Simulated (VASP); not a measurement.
# Al16N15 (a cell with a defect) in VASP: settings compared

Al16N15 (a cell with a defect) is run at these levels: LDA, PBE, r2SCAN; tasks: single point.

All numbers are computed with VASP 6.6.1; they aren't measurements. Logs are shortened: lines on timing, memory, paths and dates and some standing lists are left out, and cuts for length are marked.

**1. The cell of the first run**

The cell holds a defect, 31 atoms: a = 6.260 Å, b = 6.260 Å, c = 10.036 Å, α = 90.00°, β = 90.00°, γ = 120.00°.

**2. Single point, LDA**

The input, INCAR:

```
SYSTEM = Al16N15
ALGO     = Normal         ! electronic algorithm
EDIFF    = 1E-6           ! SCF threshold, eV
ENCUT    = 520            ! plane-wave cutoff, eV
GGA      = CA             ! functional
GGA_COMPAT= .FALSE.      
ISIF     = 2              ! what is computed and relaxed
ISMEAR   = -1             ! smearing method
LASPH    = .TRUE.         ! aspherical terms in the spheres
LCHARG   = .FALSE.        ! write CHGCAR
LREAL    = Auto         
LWAVE    = .FALSE.        ! write WAVECAR
NBANDS   = 82             ! bands
NELECT   = 120.0        
NELM     = 120            ! most SCF steps
PREC     = Accurate       ! precision mode
SIGMA    = 0.01           ! smearing width, eV
```

The input, KPOINTS:

```
Automatic mesh
0
Gamma
  1 1 1
  0.25 0.25 0.25
```

The input, POSCAR:

```
Al16N15
1.0
    6.2604124029      0.0000000578      0.0000000000
   -3.1302062515      5.4216761502      0.0000000000
    0.0000000000      0.0000000000     10.0361163407
Al N
16 15
Direct
    0.3317796070      0.1674159770      0.2461294823
    0.1664770641      0.3327170470      0.5039602391
    0.3302223926      0.1694050809      0.7535026159
    0.1660954821      0.3331218056      1.0012732819
    0.3321040852      0.6633444083      0.2460805753
    0.2090002510      0.8547466864      0.5095990050
    0.3296203848      0.6585032950      0.7533168286
    0.1778901114      0.8396159227      0.9973424044
    0.8361064918      0.1672883599      0.2461610798
    0.6445582696      0.2902518865      0.5095014389
    0.8406215152      0.1696482789      0.7531810126
    0.6601286608      0.3217918118      0.9970583524
    0.8337342706      0.6659740424      0.1898065165
    0.6456682440      0.8532861814      0.5105335046
    0.8334841939      0.6654830397      0.7581689066
    0.6612873363      0.8384984913      0.9969892417
    0.3312573113      0.1677267723      0.4391285794
    0.1675017673      0.3317980769      0.1909821556
    0.3309849412      0.1685315780      0.9395804418
    0.1679576400      0.3313623227      0.6894050476
    0.3306788731      0.6644745813      0.4391787973
    0.1724013790      0.8343655482      0.1914388577
    0.3312067554      0.6666235626      0.9393703421
    0.1635516975      0.8293078982      0.6898317680
    0.8346005729      0.1682644968      0.4392373756
    0.6649376857      0.3270377422      0.1915383732
    0.8329152816      0.1681453711      0.9391071502
    0.6701157197      0.3355335879      0.6896858341
    0.6658473981      0.8338941996      0.1911247285
    0.8321569977      0.6674285221      0.9508671537
    0.6698915119      0.8285209744      0.6903900098
```

Potentials or basis: VASP PAW LDA potentials, release 64 (Al, N).

The run is started by

```sh
cat potpaw_LDA.64/Al/POTCAR potpaw_LDA.64/N/POTCAR > POTCAR
mpirun -np 1 vasp_std > vasp.out
```

OUTCAR:

```text
SYSTEM = Al16N15
   EDIFF = 1E-6
   ENCUT = 520
   GGA = CA
   ISIF = 2
   ISMEAR = -1
   LASPH = .TRUE.
   LREAL = Auto
   NELECT = 120.0
   NELM = 120
   PREC = Accurate

 ion  position               nearest neighbor table
   1  0.332  0.167  0.246-  18 1.87  22 1.89  26 1.89  17 1.94   4 3.04   8 3.07  12 3.07   9 3.10
                             5 3.10  10 3.15   2 3.15   6 3.15   5 3.16   9 3.16  13 3.18  13 3.18
   2  0.166  0.333  0.504-  20 1.86  17 1.90  21 1.91  25 1.91  11 3.06   7 3.06   3 3.07   6 3.13
                            10 3.13  14 3.14  14 3.14  10 3.14   6 3.14   9 3.15   1 3.15   5 3.15
   3  0.330  0.169  0.754-  19 1.87  20 1.87  28 1.95  24 1.95  10 2.99   6 2.99  12 3.03   8 3.03
                             4 3.06   7 3.06  11 3.07   2 3.07  15 3.13  15 3.13  11 3.19   7 3.20
   4  0.166  0.333  0.001-  19 1.89  18 1.90  27 1.91  23 1.91   9 3.04   5 3.04   1 3.04   7 3.05
                            11 3.05   3 3.06   8 3.13  12 3.13  16 3.13  16 3.13  12 3.13   8 3.13
   5  0.332  0.663  0.246-  22 1.88  18 1.88  29 1.89  21 1.94   4 3.04  16 3.07   8 3.07   1 3.10
                             9 3.11   2 3.15   6 3.15   9 3.16   1 3.16  14 3.16  13 3.18  13 3.18
   6  0.209  0.855  0.510-  24 1.83  21 1.85  17 1.85  10 2.73  14 2.74   3 2.99   7 3.00   2 3.13
                             2 3.14   1 3.15   5 3.15  15 3.22
   7  0.330  0.659  0.753-  23 1.87  20 1.89  24 1.93  31 1.95  14 2.99   6 3.00  16 3.04   8 3.04
                             4 3.05  11 3.06   2 3.06   3 3.06  15 3.13  15 3.13   3 3.20  11 3.20
   8  0.178  0.840  0.997-  23 1.86  19 1.88  30 1.93  22 1.95  13 2.69  12 3.02  16 3.03   3 3.03
                            15 3.04   7 3.04   1 3.07   5 3.07   4 3.13   4 3.13  16 3.23  12 3.24
   9  0.836  0.167  0.246-  26 1.88  18 1.88  29 1.89  25 1.94   4 3.04  16 3.07  12 3.08   1 3.10
                             5 3.11   2 3.15  10 3.15   5 3.16   1 3.16  14 3.16  13 3.18  13 3.18
  10  0.645  0.290  0.510-  28 1.83  25 1.85  17 1.85   6 2.73  14 2.74   3 2.99  11 3.00   2 3.13
                             2 3.14   1 3.15   9 3.15  15 3.22
  11  0.841  0.170  0.753-  27 1.87  20 1.89  28 1.93  31 1.95  14 2.99  10 3.00  16 3.04  12 3.04
                             4 3.05   7 3.06   2 3.06   3 3.07  15 3.13  15 3.13   3 3.19   7 3.20
  12  0.660  0.322  0.997-  27 1.86  19 1.88  30 1.93  26 1.95  13 2.69   8 3.02  16 3.03   3 3.03
                            15 3.04  11 3.04   1 3.07   9 3.08   4 3.13   4 3.13  16 3.23   8 3.24
  13  0.834  0.666  0.190-  29 1.82  22 1.84  26 1.84  30 2.40   8 2.69  12 2.69  16 2.69   5 3.18
                             1 3.18   9 3.18   9 3.18   1 3.18   5 3.18
  14  0.646  0.853  0.511-  31 1.82  25 1.86  21 1.86   6 2.74  10 2.74  11 2.99   7 2.99   2 3.14
                             2 3.14   5 3.16   9 3.16  15 3.21
  15  0.833  0.665  0.758-  31 1.90  28 1.92  24 1.92  30 1.93  12 3.04  16 3.04   8 3.04  11 3.13
                             7 3.13   3 3.13   3 3.13   7 3.13  11 3.13  14 3.21  10 3.22   6 3.22
  16  0.661  0.838  0.997-  27 1.88  23 1.88  30 1.91  29 1.95  13 2.69  12 3.03   8 3.03  11 3.04
                             7 3.04  15 3.04   9 3.07   5 3.07   4 3.13   4 3.13   8 3.23  12 3.23
  17  0.331  0.168  0.439-   6 1.85  10 1.85   2 1.90   1 1.94
  18  0.168  0.332  0.191-   1 1.87   9 1.88   5 1.88   4 1.90
  19  0.331  0.169  0.940-   3 1.87   8 1.88  12 1.88   4 1.89
  20  0.168  0.331  0.689-   2 1.86   3 1.87   7 1.89  11 1.89
  21  0.331  0.664  0.439-   6 1.85  14 1.86   2 1.91   5 1.94
  22  0.172  0.834  0.191-  13 1.84   5 1.88   1 1.89   8 1.95
  23  0.331  0.667  0.939-   8 1.86   7 1.87  16 1.88   4 1.91
  24  0.164  0.829  0.690-   6 1.83  15 1.92   7 1.93   3 1.95
  25  0.835  0.168  0.439-  10 1.85  14 1.86   2 1.91   9 1.94
  26  0.665  0.327  0.192-  13 1.84   9 1.88   1 1.89  12 1.95
  27  0.833  0.168  0.939-  12 1.86  11 1.87  16 1.88   4 1.91
  28  0.670  0.336  0.690-  10 1.83  15 1.92  11 1.93   3 1.95
  29  0.666  0.834  0.191-  13 1.82   9 1.89   5 1.89  16 1.95
  30  0.832  0.667  0.951-  16 1.91  12 1.93   8 1.93  15 1.93  13 2.40
  31  0.670  0.829  0.690-  14 1.82  15 1.90   7 1.95  11 1.95

  LATTYP: Found a hexagonal cell.
 ALAT       =     6.2604124029
 C/A-ratio  =     1.6031078617

  Lattice vectors:

 A1 = (   6.2604124029,   0.0000000578,   0.0000000000)
 A2 = (  -3.1302062515,   5.4216761502,   0.0000000000)
 A3 = (   0.0000000000,   0.0000000000,  10.0361163407)

Analysis of symmetry for initial positions (statically):
=====================================================================
 Subroutine PRICEL returns:
 Original cell was already a primitive cell.

 Routine SETGRP: Setting up the symmetry group for a
 hexagonal supercell.

 Subroutine GETGRP returns: Found  1 space group operations
 (whereof  1 operations were pure point group operations)
 out of a pool of 24 trial point group operations.

The static configuration has the point symmetry C_1 .

Analysis of symmetry for dynamics (positions and initial velocities):
=====================================================================
 Subroutine PRICEL returns:
 Original cell was already a primitive cell.

[... 111 lines left out ...]

  Shift w.r.t. Gamma in fractional coordinates (k-lattice)
     0.250000000  0.250000000  0.250000000

 Subroutine IBZKPT returns following result:
 ===========================================

 Found      6 irreducible k-points:

 Following reciprocal coordinates:
            Coordinates               Weight
  0.250000  0.250000  0.250000      2.000000
 -0.250000  0.500000  0.250000      2.000000
  0.500000  0.250000  0.250000      2.000000
 -0.250000 -0.250000  0.250000      2.000000
  0.250000  0.500000  0.250000      2.000000
  0.500000 -0.250000  0.250000      2.000000
   k-points           NKPTS =      6   k-points in BZ     NKDIM =      6   number of bands    NBANDS=     82
   number of dos      NEDOS =    301   number of ions     NIONS =     31
   total plane-waves  NPLWV = 184320
   dimension x,y,z NGX =    48 NGY =   48 NGZ =   80
   dimension x,y,z NGXF=    96 NGYF=   96 NGZF=  160
   ions per type =              16  15
   NGX,Y,Z   is equivalent  to a cutoff of  12.75, 12.75, 13.25 a.u.
   NGXF,Y,Z  is equivalent  to a cutoff of  25.49, 25.49, 26.50 a.u.
 SYSTEM =  Al16N15
   PREC   = accura    normal or accurate (medium, high low for compatibility)
   ISTART =      0    job   : 0-new  1-cont  2-samecut
   ICHARG =      2    charge: 1-file 2-atom 10-const
   ISPIN  =      1    spin polarized calculation?
   LNONCOLLINEAR =      F non collinear calculations
   LSORBIT =      F    spin-orbit coupling
   LASPH  =      T    aspherical Exc in radial PAW
   ENCUT  =  520.0 eV  38.22 Ry    6.18 a.u.  11.64 11.64 18.66*2*pi/ulx,y,z
   NELM   =    120;   NELMIN=  2; NELMDL= -5     # of ELM steps
   EDIFF  = 0.1E-05   stopping-criterion for ELM
   LREAL  =      T    real-space projection
   EDIFFG = 0.1E-04   stopping-criterion for IOM
   NSW    =      0    number of steps for IOM
   IBRION =     -1    ionic relax: 0-MD 1-quasi-New 2-CG
   NFREE  =      0    steps in history (QN), initial steepest desc. (CG)
   ISIF   =      2    stress and relaxation
   ISYM   =      2    0-nonsym 1-usesym 2-fastsym
   POTIM  = 0.5000    time-step for ionic-motion
   TEBEG  =    0.0;   TEEND  =   0.0 temperature during run
   PSTRESS=    0.0 pullay stress
   NELECT =     120.0000    total number of electrons
   NUPDOWN=      -1.0000    fix difference up-down
   EMIN   =  10.00;   EMAX   =-10.00  energy-range for DOS
   EFERMI =   0.00;   METHOD = LEGACY
   ISMEAR =    -1;   SIGMA  =   0.01  broadening in eV -4-tet -1-fermi 0-gaus
   EFERMI_NEDOS =   21; number of points for ismear=-14 and -15
   IALGO  =     38    algorithm
   IMIX   =      4    mixing-type and parameters
     AMIX     =   0.40;   BMIX     =  1.00
     AMIX_MAG =   1.60;   BMIX_MAG =  1.00
  volume/ion in A,a.u.               =      10.99        74.15
  Fermi-wavevector in a.u.,A,eV,Ry     =   1.156204  2.184909 18.188376  1.336808
  Thomas-Fermi vector in A             =   2.292826
   LORBIT       =      0    0 simple, 1 ext, 2 COOP (PROOUT), +10 PAW based schemes
   GGA     = CA    functional components
   LHFCALC =     F    Hartree Fock is set to
   AEXX    =    0.0000 exact exchange contribution
   IVDW    =     0    specifies the selected vdW correction
   LEPSILON=     F    determine dielectric tensor
   LRPA    =     F    only Hartree local field effects (RPA)
 non-spin polarized calculation
  energy-cutoff  :      520.00
  volume of cell :      340.65
 maximum number of plane-waves:      9150
 NGX is ok and might be reduce to    48
   NGX = 23   NGY = 23   NGZ = 37

 number of electron     120.0000004 magnetization

 Free energy of the ion-electron system (eV)
  ---------------------------------------------------
  ext. energy  EPLUGINS =         0.00000000
  ---------------------------------------------------
  free energy    TOTEN  =      -271.50954335 eV

  energy without entropy =     -271.50954335  energy(sigma->0) =     -271.50954335

 E-fermi :   5.3509     XC(G=0): -10.8757

 val. band max:        5.0828515357   @ k =   0.2500   0.2500   0.2500
 cond. band min:       6.7957154790   @ k =   0.2500   0.5000   0.2500
 fundamental gap:      1.7128639433
 Fermi energy:         5.3508700220

 k-point     1 :       0.2500    0.2500    0.2500
  band No.  band energies     occupation
      1      -8.9519      2.00000
      2      -8.4339      2.00000
      3      -8.3846      2.00000
      4      -8.0885      2.00000
      5      -7.8465      2.00000
      6      -7.7389      2.00000
[... 439 lines left out ...]
     71      12.2312      0.00000
     72      12.3024      0.00000
 [bands above 72 left out]

------------------------ aborting loop because EDIFF is reached ----------------------------------------

  FORCE on cell =-STRESS in cart. coord.  units (eV):
  Direction    XX          YY          ZZ          XY          YZ          ZX
  --------------------------------------------------------------------------------------
  -------------------------------------------------------------------------------------
  Total      -37.9804934    -39.7403351    -38.2070441     -1.5289078      0.0237310     -0.0975931
  in kB     -178.6359977   -186.9131698   -179.7015477     -7.1910062      0.1116157     -0.4590154
  external PRESSURE =    -181.7502384 kB  Pullay stress =       0.0000000 kB

 VOLUME and BASIS-vectors are now :
 -----------------------------------------------------------------------------
  energy-cutoff  :      520.00
  volume of cell :      340.65
      direct lattice vectors                 reciprocal lattice vectors
     6.260412403  0.000000058  0.000000000     0.159733885  0.092222403  0.000000000
    -3.130206252  5.421676150  0.000000000    -0.000000002  0.184444804  0.000000000
     0.000000000  0.000000000 10.036116341     0.000000000  0.000000000  0.099640136

 POSITION                                       TOTAL-FORCE (eV/Angst)
 -----------------------------------------------------------------------------------
      1.55303      0.90768      2.47018         0.121596     -0.057590      0.001369
      0.00074      1.80388      5.05780        -0.101029      0.054138      0.008255
      1.53706      0.91846      7.56224         0.075530     -0.067783      0.014913
     -0.00291      1.80608      0.01278        -0.144026      0.103368     -0.003127
      0.00270      3.59644      2.46969         0.129016     -0.053501      0.005050
     -1.36711      4.63416      5.11439         0.087251      0.034314      0.123790
[... 23 lines left out ...]
      3.12046      3.61858      9.54301         0.167667     -0.096525      0.025893
      1.60036      4.49197      6.92883        -0.159782      0.130076     -0.093126
 -----------------------------------------------------------------------------------
    total drift:                                0.001184     -0.000477      0.007208

  FREE ENERGIE OF THE ION-ELECTRON SYSTEM (eV)
  ---------------------------------------------------
  free  energy   TOTEN  =      -271.5095433525 eV

  energy  without entropy=     -271.5095433525  energy(sigma->0) =     -271.50954335
```

Run time: 9.9 min. Hardware: 1 thread of Intel Xeon Platinum 8175M at 2.50GHz (Skylake/Cascade Lake), shared host; peak memory 0.39 GiB.

What came out:

```yaml
Free_energy: -271.5095 eV
Largest_force: 0.284 eV/Å
```

Forces on the atoms (eV/Å):
```
Al   0.122 -0.058  0.001
Al  -0.101  0.054  0.008
Al   0.076 -0.068  0.015
Al  -0.144  0.103 -0.003
Al   0.129 -0.054  0.005
Al   0.087  0.034  0.124
Al   0.058 -0.061  0.038
Al  -0.110  0.011 -0.008
Al   0.091 -0.070  0.006
Al   0.000 -0.104  0.106
Al   0.117 -0.052  0.022
Al  -0.077  0.081  0.045
Al   0.165 -0.130 -0.089
Al  -0.244  0.139 -0.041
Al   0.134 -0.054  0.021
Al  -0.151  0.061 -0.008
N    0.104 -0.045  0.017
N   -0.165  0.098 -0.012
N    0.206 -0.111 -0.036
N   -0.160  0.084 -0.022
N    0.212  0.037  0.058
N   -0.192  0.052 -0.123
N    0.204 -0.093  0.002
N   -0.103  0.103 -0.008
N    0.082 -0.195  0.061
N   -0.124  0.154 -0.143
N    0.164 -0.113  0.026
N   -0.163  0.050  0.007
N   -0.223  0.112  0.000
N    0.168 -0.097  0.026
N   -0.160  0.130 -0.093
```

Caveat: the k points lie up to 1.16 Å⁻¹ apart; the cell carries a net charge on a neutralising background, which shifts energy and pressure; the cell is charged against a uniform background, so pressure and absolute levels hang on convention.

**3. Single point, PBE**

The input, INCAR:

```
SYSTEM = Al16N15
PREC = Accurate
ENCUT = 520
EDIFF = 1E-6
ISMEAR = -1
SIGMA = 0.01
LREAL = Auto
LASPH = .True.
NELM = 120
ALGO = Normal
ISIF = 2
LWAVE = .False.
LCHARG = .False.
GGA = PE
NBANDS = 82
NELECT = 122.0
GGA_COMPAT = .False.
```

KPOINTS is that of step 2.

The input, POSCAR:

```
Al16N15
1.0
    6.2604124029      0.0000000578      0.0000000000
   -3.1302062515      5.4216761502      0.0000000000
    0.0000000000      0.0000000000     10.0361163407
Al N
16 15
Direct
    0.3319674699      0.1665638338      0.2512930326
    0.1679767786      0.3311048480      0.5024913210
    0.3322697797      0.1671219354      0.7509562874
    0.1658047641      0.3332575701      1.0001332448
    0.3323332675      0.6636048978      0.2495549813
    0.1721902799      0.8358426413      0.5007085620
    0.3309621122      0.6648585826      0.7512283405
    0.1659467955      0.8339881926      1.0003834609
    0.8355086203      0.1670855388      0.2496574593
    0.6625544283      0.3259686602      0.5010117622
    0.8340804987      0.1675102996      0.7512386669
    0.6650541760      0.3329612085      1.0004621661
    0.8326183076      0.6663401261      0.2423848357
    0.6631636555      0.8352712031      0.5021869003
    0.8326975871      0.6666392185      0.7516383172
    0.6652583884      0.8339267578      0.9997209632
    0.3338418860      0.1649089709      0.4411246996
    0.1678184273      0.3312671397      0.1903999765
    0.3316108276      0.1674863215      0.9407233620
    0.1671382533      0.3318582487      0.6908141882
    0.3312237281      0.6638713077      0.4397736265
    0.1672440104      0.8315261332      0.1936961934
    0.3309789008      0.6685832960      0.9409476032
    0.1653276225      0.8316997501      0.6884488784
    0.8348885255      0.1676308624      0.4399243501
    0.6664704961      0.3312943532      0.1936291507
    0.8306068166      0.1682054538      0.9409212249
    0.6683692059      0.3343694466      0.6886227692
    0.6677169638      0.8326195738      0.1919943132
    0.8311418823      0.6678512651      0.9417462982
    0.6667872179      0.8309609715      0.6897093162
```

Potentials or basis: VASP PAW PBE potentials, release 64 (Al, N).

The run is started by

```sh
cat potpaw_PBE.64/Al/POTCAR potpaw_PBE.64/N/POTCAR > POTCAR
mpirun -np 1 vasp_std > vasp.out
```

Wall time 9.8 min (1 thread of Intel Xeon Platinum 8175M at 2.50GHz (Skylake/Cascade Lake), shared host); peak memory 0.46 GiB.

Results (log left out):

```
Free energy   : -235.6438 eV
Largest force : 0.270 eV/Å
```

Forces in eV/Å, atoms in the order of the input:
```
Al   0.101 -0.067 -0.146
Al  -0.241  0.121  0.005
Al   0.117 -0.052  0.034
Al  -0.111  0.068  0.002
Al   0.109 -0.063  0.056
Al   0.071 -0.205  0.091
Al   0.097 -0.066 -0.006
Al  -0.107  0.059  0.028
Al   0.101 -0.036  0.065
Al   0.226  0.055  0.078
Al   0.100 -0.050 -0.018
Al  -0.116  0.070  0.012
Al   0.137 -0.101  0.005
Al  -0.096  0.077 -0.133
Al   0.113 -0.062  0.008
Al  -0.109  0.066 -0.013
N   -0.143  0.080 -0.148
N   -0.153  0.088  0.009
N    0.172 -0.103 -0.003
N   -0.149  0.080 -0.008
N    0.166  0.066  0.066
N   -0.147  0.114 -0.068
N    0.183 -0.101 -0.003
N   -0.143  0.040  0.032
N    0.037 -0.185  0.062
N   -0.110  0.113 -0.051
N    0.180 -0.123 -0.006
N   -0.152  0.047  0.022
N   -0.205  0.046  0.094
N    0.169 -0.094 -0.013
N   -0.096  0.117 -0.054
```

Levels at points of the mesh, in eV from the Fermi level:
```csv
k point,band 58,band 59,band 60,band 61,band 62,band 63,band 64,band 65
"(0.25, 0.25, 0.25)",-1.46,-1.37,-1.20,-0.32,2.69,3.30,3.47,4.81
```

Caveat: the k points lie up to 1.16 Å⁻¹ apart; the cell carries a net charge on a neutralising background, which shifts energy and pressure; the cell is charged against a uniform background, so pressure and absolute levels hang on convention.

[end of part 1 of 2]
